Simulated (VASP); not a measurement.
# Sc6Te2Ru (P-62m) in VASP: notebook

Sc6Te2Ru is run at these levels: PBEsol; tasks: single point.

All numbers are computed with VASP 6.6.1; they aren't measurements. Logs are shortened: lines on timing, memory, paths and dates and some standing lists are left out, and cuts for length are marked.

### 1 The cell of the first run

It takes space group P-62m (No. 189, hexagonal). The conventional cell has a = 7.382 Å, b = 7.382 Å, c = 3.573 Å, α = 90.00°, β = 90.00°, γ = 120.00°. Sc (site symmetry m2m) has 2 Ru at 2.54 Å and 2 Te at 2.84 Å and 8 Sc at 3.11 to 3.21 Å within 3.4 Å. Sc (site symmetry m2m) has 4 Te at 2.89 Å and 1 Ru at 2.91 Å and 12 Sc at 3.11 to 3.93 Å within 4.0 Å. Within 3.7 Å of Te (site symmetry -6) lie 9 Sc at 2.84 to 2.89 Å and 2 Te at 3.57 Å. Ru (site symmetry -62m) has 9 Sc at 2.54 to 2.91 Å within 3.4 Å.

### 2 Single point, PBEsol (18.74 Å³/atom)

INCAR reads:

```
SYSTEM = Sc6Te2Ru
ALGO = Fast ; EDIFF = 1E-6
ENCUT = 520 ; GGA = PS
ISIF = 2 ; ISMEAR = 0
LASPH = .TRUE. ; LCHARG = .FALSE.
LREAL = .FALSE. ; LWAVE = .FALSE.
NBANDS = 56 ; NELM = 100
PREC = Accurate ; SIGMA = 0.1
```

KPOINTS reads:

```
k-points
0
G
  6 6 10
  0 0 0
```

POSCAR reads:

```
Sc6Te2Ru
1.0
    7.3817713875      0.0000000000      0.0000000000
   -3.6908856938      6.3928015465      0.0000000000
    0.0000000000      0.0000000000      3.5732501901
Sc Te Ru
6 2 1
Direct
    0.2452516840      0.0000000000      0.5000000000
    0.0000000000      0.2452516840      0.5000000000
    0.7547483160      0.7547483160      0.5000000000
    0.6064296422      0.0000000000      0.0000000000
    0.0000000000      0.6064296422      0.0000000000
    0.3935703578      0.3935703578      0.0000000000
    0.3333333333      0.6666666667      0.5000000000
    0.6666666667      0.3333333333      0.5000000000
    0.0000000000      0.0000000000      0.0000000000
```

Potentials or basis: VASP PAW PBE potentials, release 64 (Sc_sv, Te, Ru_pv).

On the command line:

```
> cat potpaw_PBE.64/Sc_sv/POTCAR potpaw_PBE.64/Te/POTCAR potpaw_PBE.64/Ru_pv/POTCAR > POTCAR
> mpirun -np 1 vasp_std > vasp.out
```

OUTCAR:

```text
SYSTEM = Sc6Te2Ru
   EDIFF = 1E-6
   ENCUT = 520
   GGA = PS
   ISIF = 2
   ISMEAR = 0
   LASPH = .TRUE.
   LREAL = .FALSE.
   NELM = 100
   PREC = Accurate

 ion  position               nearest neighbor table
   1  0.245  0.000  0.500-   9 2.54   9 2.54   7 2.84   8 2.84   5 3.11   5 3.11   6 3.11   6 3.11
                             3 3.14   2 3.14   4 3.21   4 3.21
   2  0.000  0.245  0.500-   9 2.54   9 2.54   8 2.84   7 2.84   4 3.11   4 3.11   6 3.11   6 3.11
                             3 3.14   1 3.14   5 3.21   5 3.21
   3  0.755  0.755  0.500-   9 2.54   9 2.54   7 2.84   8 2.84   5 3.11   5 3.11   4 3.11   4 3.11
                             1 3.14   2 3.14   6 3.21   6 3.21
   4  0.606  0.000  0.000-   8 2.89   8 2.89   7 2.89   7 2.89   9 2.91   2 3.11   2 3.11   3 3.11
                             3 3.11   1 3.21   1 3.21
   5  0.000  0.606  0.000-   7 2.89   7 2.89   8 2.89   8 2.89   9 2.91   1 3.11   1 3.11   3 3.11
                             3 3.11   2 3.21   2 3.21
   6  0.394  0.394  0.000-   8 2.89   8 2.89   7 2.89   7 2.89   9 2.91   2 3.11   2 3.11   1 3.11
                             1 3.11   3 3.21   3 3.21
   7  0.333  0.667  0.500-   1 2.84   2 2.84   3 2.84   5 2.89   5 2.89   4 2.89   4 2.89   6 2.89
                             6 2.89
   8  0.667  0.333  0.500-   2 2.84   1 2.84   3 2.84   4 2.89   4 2.89   5 2.89   5 2.89   6 2.89
                             6 2.89
   9  0.000  0.000  0.000-   3 2.54   3 2.54   1 2.54   1 2.54   2 2.54   2 2.54   6 2.91   4 2.91
                             5 2.91

  LATTYP: Found a hexagonal cell.
 ALAT       =     7.3817713875
 C/A-ratio  =     0.4840640549

  Lattice vectors:

 A1 = (   7.3817713875,   0.0000000000,   0.0000000000)
 A2 = (  -3.6908856938,   6.3928015465,   0.0000000000)
 A3 = (   0.0000000000,   0.0000000000,   3.5732501901)

Analysis of symmetry for initial positions (statically):
=====================================================================
 Subroutine PRICEL returns:
 Original cell was already a primitive cell.

 Routine SETGRP: Setting up the symmetry group for a
 hexagonal supercell.

 Subroutine GETGRP returns: Found 12 space group operations
 (whereof 12 operations were pure point group operations)
 out of a pool of 24 trial point group operations.

The static configuration has the point symmetry D_3h.

Analysis of symmetry for dynamics (positions and initial velocities):
=====================================================================
 Subroutine PRICEL returns:
 Original cell was already a primitive cell.

 Routine SETGRP: Setting up the symmetry group for a
 hexagonal supercell.

 Subroutine GETGRP returns: Found 12 space group operations
 (whereof 12 operations were pure point group operations)
 out of a pool of 24 trial point group operations.

The dynamic configuration has the point symmetry D_3h.

 Subroutine INISYM returns: Found 12 space group operations
 (whereof 12 operations are pure point group operations),
 and found     1 'primitive' translations

----------------------------------------------------------------------------------------

                                     Primitive cell

  volume of cell :     168.6224

  direct lattice vectors                    reciprocal lattice vectors
     7.381771387  0.000000000  0.000000000     0.135468839  0.078212971  0.000000000
    -3.690885694  6.392801547  0.000000000     0.000000000  0.156425941  0.000000000
     0.000000000  0.000000000  3.573250190     0.000000000  0.000000000  0.279857258

  length of vectors
     7.381771387  7.381771388  3.573250190     0.156425941  0.156425941  0.279857258

  position of ions in fractional coordinates (direct lattice)
     0.245251684  0.000000000  0.500000000
     0.000000000  0.245251684  0.500000000
     0.754748316  0.754748316  0.500000000
     0.606429642  0.000000000  0.000000000
     0.000000000  0.606429642  0.000000000
     0.393570358  0.393570358  0.000000000
     0.333333333  0.666666667  0.500000000
     0.666666667  0.333333333  0.500000000
     0.000000000  0.000000000  0.000000000

  ion indices of the primitive-cell ions
   primitive index   ion index
                 1           1
                 2           2
                 3           3
                 4           4
                 5           5
                 6           6
                 7           7
                 8           8
                 9           9

----------------------------------------------------------------------------------------

 KPOINTS: k-points

Automatic generation of k-mesh.
 Grid dimensions read from file:
 generate k-points for:    6    6   10

 Generating k-lattice:

  Cartesian coordinates                     Fractional coordinates (reciprocal lattice)
     0.022578140  0.013035495  0.000000000     0.166666667  0.000000000  0.000000000
     0.000000000  0.026070990  0.000000000     0.000000000  0.166666667  0.000000000
     0.000000000  0.000000000  0.027985726     0.000000000  0.000000000  0.100000000

  Length of vectors
     0.026070990  0.026070990  0.027985726

  Shift w.r.t. Gamma in fractional coordinates (k-lattice)
     0.000000000  0.000000000  0.000000000

 Subroutine IBZKPT returns following result:
 ===========================================

 Found     42 irreducible k-points:

 Following reciprocal coordinates:
            Coordinates               Weight
  0.000000  0.000000  0.000000      1.000000
  0.166667  0.000000  0.000000      6.000000
  0.333333  0.000000  0.000000      6.000000
  0.500000  0.000000  0.000000      3.000000
  0.166667  0.166667  0.000000      6.000000
  0.333333  0.166667  0.000000     12.000000
[... 16 lines left out ...]
  0.166667  0.000000  0.300000     12.000000
  0.333333  0.000000  0.300000     12.000000
 [... further k-points ...]
   k-points           NKPTS =     42   k-points in BZ     NKDIM =     42   number of bands    NBANDS=     56
   number of dos      NEDOS =    301   number of ions     NIONS =      9
   total plane-waves  NPLWV =  87808
   dimension x,y,z NGX =    56 NGY =   56 NGZ =   28
   dimension x,y,z NGXF=   112 NGYF=  112 NGZF=   56
   ions per type =               6   2   1
   NGX,Y,Z   is equivalent  to a cutoff of  12.61, 12.61, 13.03 a.u.
   NGXF,Y,Z  is equivalent  to a cutoff of  25.22, 25.22, 26.05 a.u.
 SYSTEM =  Sc6Te2Ru
   PREC   = accura    normal or accurate (medium, high low for compatibility)
   ISTART =      0    job   : 0-new  1-cont  2-samecut
   ICHARG =      2    charge: 1-file 2-atom 10-const
   ISPIN  =      1    spin polarized calculation?
   LNONCOLLINEAR =      F non collinear calculations
   LSORBIT =      F    spin-orbit coupling
   LASPH  =      T    aspherical Exc in radial PAW
   ENCUT  =  520.0 eV  38.22 Ry    6.18 a.u.  13.73 13.73  6.64*2*pi/ulx,y,z
   NELM   =    100;   NELMIN=  2; NELMDL= -5     # of ELM steps
   EDIFF  = 0.1E-05   stopping-criterion for ELM
   LREAL  =      F    real-space projection
   EDIFFG = 0.1E-04   stopping-criterion for IOM
   NSW    =      0    number of steps for IOM
   IBRION =     -1    ionic relax: 0-MD 1-quasi-New 2-CG
   NFREE  =      0    steps in history (QN), initial steepest desc. (CG)
   ISIF   =      2    stress and relaxation
   ISYM   =      2    0-nonsym 1-usesym 2-fastsym
   POTIM  = 0.5000    time-step for ionic-motion
   TEBEG  =    0.0;   TEEND  =   0.0 temperature during run
   PSTRESS=    0.0 pullay stress
   NELECT =      92.0000    total number of electrons
   NUPDOWN=      -1.0000    fix difference up-down
   EMIN   =  10.00;   EMAX   =-10.00  energy-range for DOS
   EFERMI =   0.00;   METHOD = LEGACY
   ISMEAR =     0;   SIGMA  =   0.10  broadening in eV -4-tet -1-fermi 0-gaus
   EFERMI_NEDOS =   21; number of points for ismear=-14 and -15
   IALGO  =     68    algorithm
   IMIX   =      4    mixing-type and parameters
     AMIX     =   0.40;   BMIX     =  1.00
     AMIX_MAG =   1.60;   BMIX_MAG =  1.00
  volume/ion in A,a.u.               =      18.74       126.44
  Fermi-wavevector in a.u.,A,eV,Ry     =   1.337721  2.527927 24.347608  1.789499
  Thomas-Fermi vector in A             =   2.466248
   LORBIT       =      0    0 simple, 1 ext, 2 COOP (PROOUT), +10 PAW based schemes
   GGA     = PS    functional components
   LHFCALC =     F    Hartree Fock is set to
   AEXX    =    0.0000 exact exchange contribution
   IVDW    =     0    specifies the selected vdW correction
   LEPSILON=     F    determine dielectric tensor
   LRPA    =     F    only Hartree local field effects (RPA)
 non-spin polarized calculation
 RMM-DIIS sequential band-by-band and
 Gauss-broadening in eV      SIGMA  =   0.10
  energy-cutoff  :      520.00
  volume of cell :      168.62
 maximum number of plane-waves:      4562
 NGX is ok and might be reduce to    56
   NGX = 27   NGY = 27   NGZ = 13

 number of electron      92.0000007 magnetization

 Free energy of the ion-electron system (eV)
  ---------------------------------------------------
  ext. energy  EPLUGINS =         0.00000000
  ---------------------------------------------------
  free energy    TOTEN  =       -62.78987739 eV

  energy without entropy =      -62.75097443  energy(sigma->0) =      -62.77042591

 E-fermi :   7.8274     XC(G=0): -11.4646

 val. band max:        7.8216306577   @ k =   0.3333   0.1667   0.4000
 cond. band min:       7.8402360535   @ k =   0.1667   0.0000   0.1000
 fundamental gap:      0.0186053959
 Fermi energy:         7.8274100517

 k-point     1 :       0.0000    0.0000    0.0000
  band No.  band energies     occupation
      1     -41.1699      2.00000
      2     -41.1590      2.00000
      3     -41.1590      2.00000
      4     -40.8073      2.00000
      5     -40.7951      2.00000
      6     -40.7951      2.00000
[... 48 lines left out ...]
     55       9.7136      0.00000
     56       9.7221      0.00000

 k-point     2 :       0.1667    0.0000    0.0000
  band No.  band energies     occupation
      1     -41.1691      2.00000
      2     -41.1595      2.00000
      3     -41.1593      2.00000
      4     -40.8085      2.00000
      5     -40.7949      2.00000
      6     -40.7942      2.00000
[... 48 lines left out ...]
     55       9.7898      0.00000
     56       9.8353      0.00000
[... 1237 lines left out ...]
     55       9.8303      0.00000
     56      10.3688      0.00000

 k-point    24 :       0.3333    0.0000    0.3000
  band No.  band energies     occupation
      1     -41.1583      2.00000
      2     -41.1550      2.00000
      3     -41.1542      2.00000
      4     -40.8177      2.00000
      5     -40.7865      2.00000
      6     -40.7861      2.00000
[... 48 lines left out ...]
     55       9.9558      0.00000
     56      10.3230      0.00000

 [... further k-points ...]
[... 5 lines left out ...]
  --------------------------------------------------------------------------------------
  -------------------------------------------------------------------------------------
  Total       14.4603340     14.4603340     14.4105253     -0.0000000      0.0000000      0.0000000
  in kB      137.3958668    137.3958668    136.9226061     -0.0000000      0.0000000      0.0000000
  external PRESSURE =     137.2381132 kB  Pullay stress =       0.0000000 kB

 VOLUME and BASIS-vectors are now :
 -----------------------------------------------------------------------------
  energy-cutoff  :      520.00
  volume of cell :      168.62
      direct lattice vectors                 reciprocal lattice vectors
     7.381771387  0.000000000  0.000000000     0.135468839  0.078212971  0.000000000
    -3.690885694  6.392801547  0.000000000     0.000000000  0.156425941  0.000000000
     0.000000000  0.000000000  3.573250190     0.000000000  0.000000000  0.279857258

 POSITION                                       TOTAL-FORCE (eV/Angst)
 -----------------------------------------------------------------------------------
      1.81039      0.00000      1.78663         0.025630     -0.000000     -0.000000
     -0.90520      1.56785      1.78663        -0.012815      0.022196      0.000000
      2.78569      4.82496      1.78663        -0.012815     -0.022196     -0.000000
      4.47652      0.00000      0.00000        -0.000718     -0.000000      0.000000
     -2.23826      3.87678      0.00000         0.000359     -0.000622     -0.000000
      1.45262      2.51602      0.00000         0.000359      0.000622     -0.000000
     -0.00000      4.26187      1.78663         0.000000     -0.000000     -0.000000
      3.69089      2.13093      1.78663        -0.000000     -0.000000     -0.000000
      0.00000      0.00000      0.00000         0.000000     -0.000000     -0.000000
 -----------------------------------------------------------------------------------
    total drift:                                0.000001      0.000002     -0.000000

  FREE ENERGIE OF THE ION-ELECTRON SYSTEM (eV)
  ---------------------------------------------------
  free  energy   TOTEN  =       -62.7898773937 eV

  energy  without entropy=      -62.7509744317  energy(sigma->0) =      -62.77042591
```

Wall time 7.5 min (1 thread of Intel Xeon Platinum 8488C (Sapphire Rapids), shared host); peak memory 0.5 GiB.

Results:

```yaml
Free_energy: -62.7899 eV
Pressure: 13.7 GPa
Largest_force: 0.026 eV/Å
Band_gap_on_the_k_mesh: zero (bands 46 and 47 overlap by 0.53 eV)
```

Forces on the atoms (eV/Å):
```
Sc   0.026  0.000  0.000
Sc  -0.013  0.022  0.000
Sc  -0.013 -0.022  0.000
Sc  -0.001  0.000  0.000
Sc   0.000 -0.001  0.000
Sc   0.000  0.001  0.000
Te   0.000  0.000  0.000
Te   0.000  0.000  0.000
Ru   0.000  0.000  0.000
```

Levels at points of the mesh, in eV from the Fermi level:
```csv
k point,band 43,band 44,band 45,band 46,band 47,band 48,band 49,band 50
"(0.00, 0.00, 0.00)",-1.63,-1.23,0.30,0.30,1.03,1.03,1.29,1.52
"(0.50, 0.00, 0.00)",-1.31,-0.70,-0.58,-0.45,0.87,1.09,1.17,1.23
"(0.00, 0.00, 0.50)",-0.54,-0.54,-0.29,-0.23,-0.23,0.60,0.60,0.70
"(0.50, 0.00, 0.50)",-0.87,-0.63,-0.37,-0.22,-0.18,0.05,0.44,0.49
```

Caveat: the cell stands under pressure; the PAW data sets were made with another functional, which shifts forces and pressure a little; spin-orbit coupling is left out, which moves the levels of the heavy elements.

### 3 Single point, PBEsol (19.37 Å³/atom)

This run uses another cell than the first one, of 19.37 Å³/atom.

INCAR reads:

```
  PREC = Accurate
  ENCUT = 520
  EDIFF = 1E-6
  ISMEAR = 0
  SIGMA = 0.1
  LREAL = F
  LASPH = T
  NELM = 100
  ALGO = Fast
  ISIF = 2
  LWAVE = F
  LCHARG = F
  GGA = PS
  NBANDS = 56
```

KPOINTS reads:

```
regular mesh
0
Gamma
  6 6 10
```

POSCAR reads:

```
Sc6Te2Ru
1.0
    7.4548593673      0.0000000000      0.0000000000
   -3.7274296837      6.4560975937      0.0000000000
    0.0000000000      0.0000000000      3.6229673277
Sc Te Ru
6 2 1
Direct
    0.2439575404      0.0000000000      0.5000000000
    0.0000000000      0.2439575404      0.5000000000
    0.7560424596      0.7560424596      0.5000000000
    0.6073045753      0.0000000000      0.0000000000
    0.0000000000      0.6073045753      0.0000000000
    0.3926954247      0.3926954247      0.0000000000
    0.3333333333      0.6666666667      0.5000000000
    0.6666666667      0.3333333333      0.5000000000
    0.0000000000      0.0000000000      0.0000000000
```

Potentials or basis: VASP PAW PBE potentials, release 64 (Sc_sv, Te, Ru_pv).

On the command line:

```
> cat potpaw_PBE.64/Sc_sv/POTCAR potpaw_PBE.64/Te/POTCAR potpaw_PBE.64/Ru_pv/POTCAR > POTCAR
> mpirun -np 1 vasp_std > vasp.out
```

It took 7.8 min on 1 thread of Intel Xeon Platinum 8488C (Sapphire Rapids), shared host; peak memory 0.51 GiB.

Results (log left out):

- Free energy: -63.2058 eV
- Pressure: 9.6 GPa
- Largest force: 0.017 eV/Å
- Band gap on the k mesh: zero (bands 46 and 47 overlap by 0.53 eV)

Forces in eV/Å, atoms in the order of the input:
```
Sc   0.017  0.000  0.000
Sc  -0.008  0.015  0.000
Sc  -0.008 -0.015  0.000
Sc  -0.001  0.000  0.000
Sc   0.000 -0.001  0.000
Sc   0.000  0.001  0.000
Te   0.000  0.000  0.000
Te   0.000  0.000  0.000
Ru   0.000  0.000  0.000
```

Levels at points of the mesh, in eV from the Fermi level:
| k point | band 43 | band 44 | band 45 | band 46 | band 47 | band 48 | band 49 | band 50 |
| --- | --- | --- | --- | --- | --- | --- | --- | --- |
| (0.00, 0.00, 0.00) | -1.71 | -1.18 | 0.29 | 0.29 | 0.99 | 0.99 | 1.25 | 1.42 |
| (0.50, 0.00, 0.00) | -1.31 | -0.68 | -0.54 | -0.45 | 0.83 | 1.03 | 1.14 | 1.20 |
| (0.00, 0.00, 0.50) | -0.53 | -0.53 | -0.28 | -0.23 | -0.23 | 0.57 | 0.57 | 0.68 |
| (0.50, 0.00, 0.50) | -0.89 | -0.61 | -0.36 | -0.22 | -0.19 | 0.07 | 0.40 | 0.47 |

Caveat: the cell stands under pressure; the PAW data sets were made with another functional, which shifts forces and pressure a little; spin-orbit coupling is left out, which moves the levels of the heavy elements.
